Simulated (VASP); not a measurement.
# LiRh (Pm) in VASP: a series of runs

LiRh is run at these levels: r2SCAN; tasks: single point.

Everything below comes from runs of VASP 6.6.1. Logs are shortened: lines on timing, memory, paths and dates and some standing lists are left out, and cuts for length are marked.

## 1. The cell of the first run

The structure is monoclinic, space group Pm (No. 6). Conventional cell: a = 2.652 Å, b = 4.327 Å, c = 2.652 Å, α = 90.00°, β = 120.00°, γ = 90.00°. Within 3.4 Å of Li (site symmetry m) lie 6 Rh at 2.56 to 2.76 Å and 6 Li at 2.65 Å. Within 3.4 Å of Rh (site symmetry m) lie 6 Li at 2.56 to 2.76 Å and 6 Rh at 2.65 Å.

## 2. Single point, r2SCAN

Contents of POSCAR:

```
LiRh
1.0
    2.6523000000      0.0000000000      0.0000000000
   -1.3261500000      2.2969600000      0.0000000000
    0.0000000000      0.0000000000      4.3266000000
Li Rh
1 1
Direct
    0.0000000000      0.0000000000      0.5000000000
    0.5912604155      0.3333333333      0.0000000000
```

Contents of INCAR.step1:

```
SYSTEM = LiRh
PREC = Accurate
ENCUT = 830
ISMEAR = 1
SIGMA = 0.02
LREAL = .False.
LASPH = .True.
NELM = 120
NBANDS = 16
GGA = PE
ALGO = Normal
EDIFF = 1E-5
LWAVE = .True.
LCHARG = .False.
GGA_COMPAT = .False.
```

Contents of INCAR.step2:

```
SYSTEM = LiRh
PREC = Accurate
ENCUT = 830
EDIFF = 1E-6
ISMEAR = 1
SIGMA = 0.02
LREAL = .False.
LASPH = .True.
NELM = 120
ALGO = Normal
ISIF = 2
LWAVE = .False.
LCHARG = .False.
METAGGA = R2SCAN
LMIXTAU = .True.
NBANDS = 16
ISTART = 1
GGA_COMPAT = .False.
```

Contents of KPOINTS:

```
Automatic mesh
0
Gamma
  8 8 4
  0 0 0
```

Potentials or basis: VASP PAW PBE potentials, release 64 (Li_sv, Rh_pv).

Launch:

```bash
$ cat potpaw_PBE.64/Li_sv/POTCAR potpaw_PBE.64/Rh_pv/POTCAR > POTCAR
$ cp INCAR.step1 INCAR
$ mpirun -np 1 vasp_std > vasp.out
$ cp INCAR.step2 INCAR
$ mpirun -np 1 vasp_std > vasp.out
```

OUTCAR:

```text
SYSTEM = LiRh
   PREC = Accurate
   ENCUT = 830
   EDIFF = 1E-6
   ISMEAR = 1
   LREAL = .False.
   LASPH = .True.
   NELM = 120
   ISIF = 2
   METAGGA = R2SCAN
   ISTART = 1

 ion  position               nearest neighbor table
   1  0.000  0.000  0.500-   2 2.56   2 2.56   2 2.66   2 2.66   2 2.76   2 2.76
   2  0.591  0.333  0.000-   1 2.56   1 2.56   1 2.66   1 2.66   1 2.76   1 2.76

  LATTYP: Found a hexagonal cell.
 ALAT       =     2.6523000000
 C/A-ratio  =     1.6312634317

  Lattice vectors:

 A1 = (   2.6523000000,   0.0000000000,   0.0000000000)
 A2 = (  -1.3261500000,   2.2969600000,   0.0000000000)
 A3 = (   0.0000000000,   0.0000000000,   4.3266000000)

Analysis of symmetry for initial positions (statically):
=====================================================================
 Subroutine PRICEL returns:
 Original cell was already a primitive cell.

 Routine SETGRP: Setting up the symmetry group for a
 hexagonal supercell.

 Subroutine GETGRP returns: Found  2 space group operations
 (whereof  2 operations were pure point group operations)
 out of a pool of 24 trial point group operations.

The static configuration has the point symmetry C_1h.

Analysis of symmetry for dynamics (positions and initial velocities):
=====================================================================
 Subroutine PRICEL returns:
 Original cell was already a primitive cell.

 Routine SETGRP: Setting up the symmetry group for a
 hexagonal supercell.

 Subroutine GETGRP returns: Found  2 space group operations
 (whereof  2 operations were pure point group operations)
 out of a pool of 24 trial point group operations.

The dynamic configuration has the point symmetry C_1h.

 Subroutine INISYM returns: Found  2 space group operations
 (whereof  2 operations are pure point group operations),
 and found     1 'primitive' translations

----------------------------------------------------------------------------------------

                                     Primitive cell

  volume of cell :      26.3586

  direct lattice vectors                    reciprocal lattice vectors
     2.652300000  0.000000000  0.000000000     0.377031256  0.217679019  0.000000000
    -1.326150000  2.296960000  0.000000000     0.000000000  0.435358038  0.000000000
     0.000000000  0.000000000  4.326600000     0.000000000  0.000000000  0.231128369

  length of vectors
     2.652300000  2.652300711  4.326600000     0.435358155  0.435358038  0.231128369

  position of ions in fractional coordinates (direct lattice)
     0.000000000  0.000000000  0.500000000
     0.591260416  0.333333333  0.000000000

  ion indices of the primitive-cell ions
   primitive index   ion index
                 1           1
                 2           2

----------------------------------------------------------------------------------------

 KPOINTS: Automatic mesh

Automatic generation of k-mesh.
 Grid dimensions read from file:
 generate k-points for:    8    8    4

 Generating k-lattice:

  Cartesian coordinates                     Fractional coordinates (reciprocal lattice)
     0.047128907  0.027209877  0.000000000     0.125000000  0.000000000  0.000000000
     0.000000000  0.054419755  0.000000000     0.000000000  0.125000000  0.000000000
     0.000000000  0.000000000  0.057782092     0.000000000  0.000000000  0.250000000

  Length of vectors
     0.054419769  0.054419755  0.057782092

  Shift w.r.t. Gamma in fractional coordinates (k-lattice)
     0.000000000  0.000000000  0.000000000

 Subroutine IBZKPT returns following result:
 ===========================================

 Found    102 irreducible k-points:

 Following reciprocal coordinates:
            Coordinates               Weight
  0.000000  0.000000  0.000000      1.000000
  0.125000  0.000000  0.000000      2.000000
  0.000000  0.125000  0.000000      2.000000
 -0.125000  0.125000  0.000000      2.000000
  0.250000  0.000000  0.000000      2.000000
  0.000000  0.250000  0.000000      2.000000
[... 16 lines left out ...]
  0.375000  0.125000  0.000000      2.000000
 -0.125000  0.500000  0.000000      2.000000
 [... further k-points ...]
   k-points           NKPTS =    102   k-points in BZ     NKDIM =    102   number of bands    NBANDS=     16
   number of dos      NEDOS =    301   number of ions     NIONS =      2
   total plane-waves  NPLWV =  32928
   dimension x,y,z NGX =    28 NGY =   28 NGZ =   42
   dimension x,y,z NGXF=    56 NGYF=   56 NGZF=   84
   ions per type =               1   1
   NGX,Y,Z   is equivalent  to a cutoff of  17.55, 17.55, 16.14 a.u.
   NGXF,Y,Z  is equivalent  to a cutoff of  35.10, 35.10, 32.28 a.u.
 SYSTEM =  LiRh
   PREC   = accura    normal or accurate (medium, high low for compatibility)
   ISTART =      1    job   : 0-new  1-cont  2-samecut
   ICHARG =      0    charge: 1-file 2-atom 10-const
   ISPIN  =      1    spin polarized calculation?
   LNONCOLLINEAR =      F non collinear calculations
   LSORBIT =      F    spin-orbit coupling
   LASPH  =      T    aspherical Exc in radial PAW
   ENCUT  =  830.0 eV  61.00 Ry    7.81 a.u.   6.23  6.23 10.16*2*pi/ulx,y,z
   NELM   =    120;   NELMIN=  2; NELMDL=  0     # of ELM steps
   EDIFF  = 0.1E-05   stopping-criterion for ELM
   LREAL  =      F    real-space projection
   EDIFFG = 0.1E-04   stopping-criterion for IOM
   NSW    =      0    number of steps for IOM
   IBRION =     -1    ionic relax: 0-MD 1-quasi-New 2-CG
   NFREE  =      0    steps in history (QN), initial steepest desc. (CG)
   ISIF   =      2    stress and relaxation
   ISYM   =      2    0-nonsym 1-usesym 2-fastsym
   POTIM  = 0.5000    time-step for ionic-motion
   TEBEG  =    0.0;   TEEND  =   0.0 temperature during run
   PSTRESS=    0.0 pullay stress
   NELECT =      18.0000    total number of electrons
   NUPDOWN=      -1.0000    fix difference up-down
   EMIN   =  10.00;   EMAX   =-10.00  energy-range for DOS
   EFERMI =   0.00;   METHOD = LEGACY
   ISMEAR =     1;   SIGMA  =   0.02  broadening in eV -4-tet -1-fermi 0-gaus
   EFERMI_NEDOS =   21; number of points for ismear=-14 and -15
   IALGO  =     38    algorithm
   IMIX   =      4    mixing-type and parameters
     AMIX     =   0.40;   BMIX     =  1.00
     AMIX_MAG =   1.60;   BMIX_MAG =  1.00
  volume/ion in A,a.u.               =      13.18        88.94
  Fermi-wavevector in a.u.,A,eV,Ry     =   1.441644  2.724312 28.277501  2.078338
  Thomas-Fermi vector in A             =   2.560253
   LORBIT       =      0    0 simple, 1 ext, 2 COOP (PROOUT), +10 PAW based schemes
   METAGGA = R2SCAN    functional components
   LHFCALC =     F    Hartree Fock is set to
   AEXX    =    0.0000 exact exchange contribution
   IVDW    =     0    specifies the selected vdW correction
   LEPSILON=     F    determine dielectric tensor
   LRPA    =     F    only Hartree local field effects (RPA)
 non-spin polarized calculation
 Methfessel and Paxton  Order N= 1 SIGMA  =   0.02
  energy-cutoff  :      830.00
  volume of cell :       26.36
 maximum number of plane-waves:      1448
 NGX is ok and might be reduce to    28
   NGX = 13   NGY = 13   NGZ = 21

 number of electron      18.0000001 magnetization

 Free energy of the ion-electron system (eV)
  ---------------------------------------------------
  ext. energy  EPLUGINS =         0.00000000
  ---------------------------------------------------
  free energy    TOTEN  =       -26.86049811 eV

  energy without entropy =      -26.86035808  energy(sigma->0) =      -26.86045143

 E-fermi :   6.4448     XC(G=0): -12.1070

 val. band max:        6.4368010505   @ k =   0.0000   0.2500   0.2500
 cond. band min:       6.4449356671   @ k =  -0.2500   0.1250   0.0000
 fundamental gap:      0.0081346166
 Fermi energy:         6.4447925608

 k-point     1 :       0.0000    0.0000    0.0000
  band No.  band energies     occupation
      1     -40.5962      2.00000
      2     -40.4697      2.00000
      3     -40.4581      2.00000
      4     -40.4333      2.00000
      5       0.4204      2.00000
      6       2.7802      2.00000
[... 8 lines left out ...]
     15      26.3359      0.00000
     16      27.1241      0.00000

 k-point     2 :       0.1250    0.0000    0.0000
  band No.  band energies     occupation
      1     -40.5814      2.00000
      2     -40.5542      2.00000
      3     -40.4849      2.00000
      4     -40.4422      2.00000
      5       0.9881      2.00000
      6       2.9980      2.00000
[... 8 lines left out ...]
     15      25.0610      0.00000
     16      26.3489      0.00000

 k-point     3 :       0.0000    0.1250    0.0000
  band No.  band energies     occupation
      1     -40.5814      2.00000
      2     -40.5619      2.00000
      3     -40.4790      2.00000
      4     -40.4404      2.00000
      5       0.9875      2.00000
      6       3.0042      2.00000
[... 8 lines left out ...]
     15      25.0617      0.00000
     16      26.3887      0.00000

 k-point     4 :      -0.1250    0.1250    0.0000
  band No.  band energies     occupation
      1     -40.5814      2.00000
      2     -40.5700      2.00000
      3     -40.4670      2.00000
      4     -40.4442      2.00000
      5       0.9865      2.00000
      6       3.0129      2.00000
[... 8 lines left out ...]
     15      25.0618      0.00000
     16      26.0095      0.00000
[... 324 lines left out ...]
 k-point    22 :       0.3750   -0.1250    0.0000
  band No.  band energies     occupation
      1     -40.9373      2.00000
      2     -40.6187      2.00000
      3     -40.5199      2.00000
      4     -40.4103      2.00000
      5       2.5482      2.00000
      6       3.4963      2.00000
[... 8 lines left out ...]
     15      23.0347      0.00000
     16      25.0592      0.00000

 k-point    23 :       0.3750    0.1250    0.0000
  band No.  band energies     occupation
      1     -41.0834      2.00000
      2     -40.6839      2.00000
      3     -40.4942      2.00000
      4     -40.3956      2.00000
      5       2.1500      2.00000
      6       3.0198      2.00000
[... 8 lines left out ...]
     15      20.1988      0.00000
     16      22.6668      0.00000

 k-point    24 :      -0.1250    0.5000    0.0000
  band No.  band energies     occupation
      1     -41.0935      2.00000
      2     -40.6728      2.00000
      3     -40.4944      2.00000
      4     -40.3964      2.00000
      5       2.1508      2.00000
      6       3.0794      2.00000
[... 8 lines left out ...]
     15      20.4500      0.00000
     16      23.1423      0.00000

 [... further k-points ...]
[... 5 lines left out ...]
  --------------------------------------------------------------------------------------
  -------------------------------------------------------------------------------------
  Total       -0.1802401     -0.1587446      0.0933520      0.3134254      0.0000000      0.0000000
  in kB      -10.9556781     -9.6491002      5.6742891     19.0511838      0.0000000      0.0000000
  external PRESSURE =      -4.9768297 kB  Pullay stress =       0.0000000 kB

 VOLUME and BASIS-vectors are now :
 -----------------------------------------------------------------------------
  energy-cutoff  :      830.00
  volume of cell :       26.36
      direct lattice vectors                 reciprocal lattice vectors
     2.652300000  0.000000000  0.000000000     0.377031256  0.217679019  0.000000000
    -1.326150000  2.296960000  0.000000000     0.000000000  0.435358038  0.000000000
     0.000000000  0.000000000  4.326600000     0.000000000  0.000000000  0.231128369

 POSITION                                       TOTAL-FORCE (eV/Angst)
 -----------------------------------------------------------------------------------
      0.00000      0.00000      2.16330        -0.142005     -0.040130      0.000000
      1.12615      0.76565      0.00000         0.142005      0.040130      0.000000
 -----------------------------------------------------------------------------------
    total drift:                               -0.002207      0.002286      0.000000

  FREE ENERGIE OF THE ION-ELECTRON SYSTEM (eV)
  ---------------------------------------------------
  free  energy   TOTEN  =       -26.8604981059 eV

  energy  without entropy=      -26.8603580821  energy(sigma->0) =      -26.86045143
```

It took 4.3 min on 1 thread of Intel Xeon Platinum 8488C (Sapphire Rapids), shared host; peak memory 0.24 GiB.

What came out:

```yaml
Free_energy: -26.8605 eV
Pressure: -0.5 GPa
Largest_force: 0.148 eV/Å
Band_gap_on_the_k_mesh: zero (band 9 reaches 8.24 eV, above the bottom of band 10 at 6.36 eV)
```

Forces on the atoms (eV/Å):
```
Li  -0.142 -0.040  0.000
Rh   0.142  0.040  0.000
```

Levels at points of the mesh, in eV from the Fermi level:
| k point | band 6 | band 7 | band 8 | band 9 | band 10 | band 11 | band 12 | band 13 |
| --- | --- | --- | --- | --- | --- | --- | --- | --- |
| (0.00, 0.00, 0.00) | -3.66 | -1.96 | -1.94 | 0.37 | 0.41 | 0.90 | 8.39 | 18.36 |
| (0.50, 0.00, 0.00) | -3.66 | -2.14 | -0.32 | 1.79 | 2.21 | 5.01 | 8.92 | 11.72 |
| (0.00, 0.50, 0.00) | -3.61 | -2.03 | -0.34 | 1.79 | 1.83 | 5.41 | 8.59 | 11.14 |
| (0.50, 0.50, 0.00) | -3.55 | -1.85 | -0.35 | 1.38 | 1.79 | 5.93 | 8.21 | 10.50 |
| (0.00, 0.00, 0.50) | -2.52 | -1.95 | -1.94 | -1.89 | 0.34 | 0.38 | 13.02 | 16.13 |
| (0.50, 0.00, 0.50) | -3.70 | -0.70 | -0.41 | 1.78 | 1.79 | 2.61 | 9.02 | 9.81 |
| (0.00, 0.50, 0.50) | -3.78 | -0.74 | -0.41 | 1.79 | 2.16 | 2.70 | 8.90 | 9.38 |
| (0.50, 0.50, 0.50) | -3.88 | -0.78 | -0.43 | 1.79 | 2.70 | 2.82 | 8.71 | 8.73 |

Caveat: the k points lie up to 0.36 Å⁻¹ apart; the PAW data sets were made with another functional, which shifts forces and pressure a little.

## 3. Single point, r2SCAN

POSCAR: that of step 2 with these lines changed.

```diff
@@ -9,2 +9,2 @@
     0.0000000000      0.0000000000      0.5000000000
-    0.5912604155      0.3333333333      0.0000000000
+    0.7420729178      0.3333333333      0.0000000000
```

Contents of INCAR.step1:

```
SYSTEM = LiRh
ALGO     = Normal         ! electronic algorithm
EDIFF    = 1E-5           ! SCF threshold, eV
ENCUT    = 830            ! plane-wave cutoff, eV
GGA      = PE             ! functional
GGA_COMPAT= .FALSE.      
ISMEAR   = 1              ! smearing method
LASPH    = .TRUE.         ! aspherical terms in the spheres
LCHARG   = .FALSE.        ! write CHGCAR
LREAL    = .FALSE.        ! projectors in reciprocal space
LWAVE    = .TRUE.         ! write WAVECAR
NBANDS   = 16             ! bands
NELM     = 120            ! most SCF steps
PREC     = Accurate       ! precision mode
SIGMA    = 0.02           ! smearing width, eV
```

Contents of INCAR.step2:

```
SYSTEM = LiRh
ALGO     = Normal         ! electronic algorithm
EDIFF    = 1E-6           ! SCF threshold, eV
ENCUT    = 830            ! plane-wave cutoff, eV
GGA_COMPAT= .FALSE.      
ISIF     = 2              ! what is computed and relaxed
ISMEAR   = 1              ! smearing method
ISTART   = 1            
LASPH    = .TRUE.         ! aspherical terms in the spheres
LCHARG   = .FALSE.        ! write CHGCAR
LMIXTAU  = .TRUE.       
LREAL    = .FALSE.        ! projectors in reciprocal space
LWAVE    = .FALSE.        ! write WAVECAR
METAGGA  = R2SCAN         ! meta-GGA
NBANDS   = 16             ! bands
NELM     = 120            ! most SCF steps
PREC     = Accurate       ! precision mode
SIGMA    = 0.02           ! smearing width, eV
```

Contents of KPOINTS:

```
k-points
0
G
  8 8 4
  0 0 0
```

Potentials or basis: VASP PAW PBE potentials, release 64 (Li_sv, Rh_pv).

Launch:

```bash
$ cat potpaw_PBE.64/Li_sv/POTCAR potpaw_PBE.64/Rh_pv/POTCAR > POTCAR
$ cp INCAR.step1 INCAR
$ mpirun -np 1 vasp_std > vasp.out
$ cp INCAR.step2 INCAR
$ mpirun -np 1 vasp_std > vasp.out
```

It took 4.2 min on 1 thread of Intel Xeon Platinum 8488C (Sapphire Rapids), shared host; peak memory 0.24 GiB.

Results (log left out):

```
Free energy            : -26.8605 eV
Pressure               : -0.5 GPa
Largest force          : 0.148 eV/Å
Band gap on the k mesh : zero (band 9 reaches 8.24 eV, above the bottom of band 10 at 6.36 eV)
```

Forces on the atoms (eV/Å):
```
Li   0.142 -0.040  0.000
Rh  -0.142  0.040  0.000
```

Stress tensor (GPa, compression positive):
```
-1.10 -1.91  0.00
-1.91 -0.96  0.00
 0.00  0.00  0.57
```

Levels at points of the mesh, in eV from the Fermi level:
| k point | band 7 | band 8 | band 9 | band 10 | band 11 | band 12 |
| --- | --- | --- | --- | --- | --- | --- |
| (0.00, 0.00, 0.00) | -1.96 | -1.94 | 0.37 | 0.41 | 0.90 | 8.39 |
| (0.50, 0.00, 0.00) | -1.85 | -0.35 | 1.38 | 1.79 | 5.93 | 8.21 |
| (0.00, 0.50, 0.00) | -2.03 | -0.34 | 1.79 | 1.83 | 5.41 | 8.59 |
| (0.50, 0.50, 0.00) | -2.14 | -0.32 | 1.79 | 2.21 | 5.01 | 8.92 |
| (0.00, 0.00, 0.50) | -1.95 | -1.94 | -1.89 | 0.34 | 0.38 | 13.02 |
| (0.50, 0.00, 0.50) | -0.78 | -0.43 | 1.79 | 2.70 | 2.82 | 8.71 |
| (0.00, 0.50, 0.50) | -0.74 | -0.41 | 1.79 | 2.16 | 2.70 | 8.90 |
| (0.50, 0.50, 0.50) | -0.70 | -0.41 | 1.78 | 1.79 | 2.61 | 9.02 |

Caveat: the k points lie up to 0.36 Å⁻¹ apart; the PAW data sets were made with another functional, which shifts forces and pressure a little.
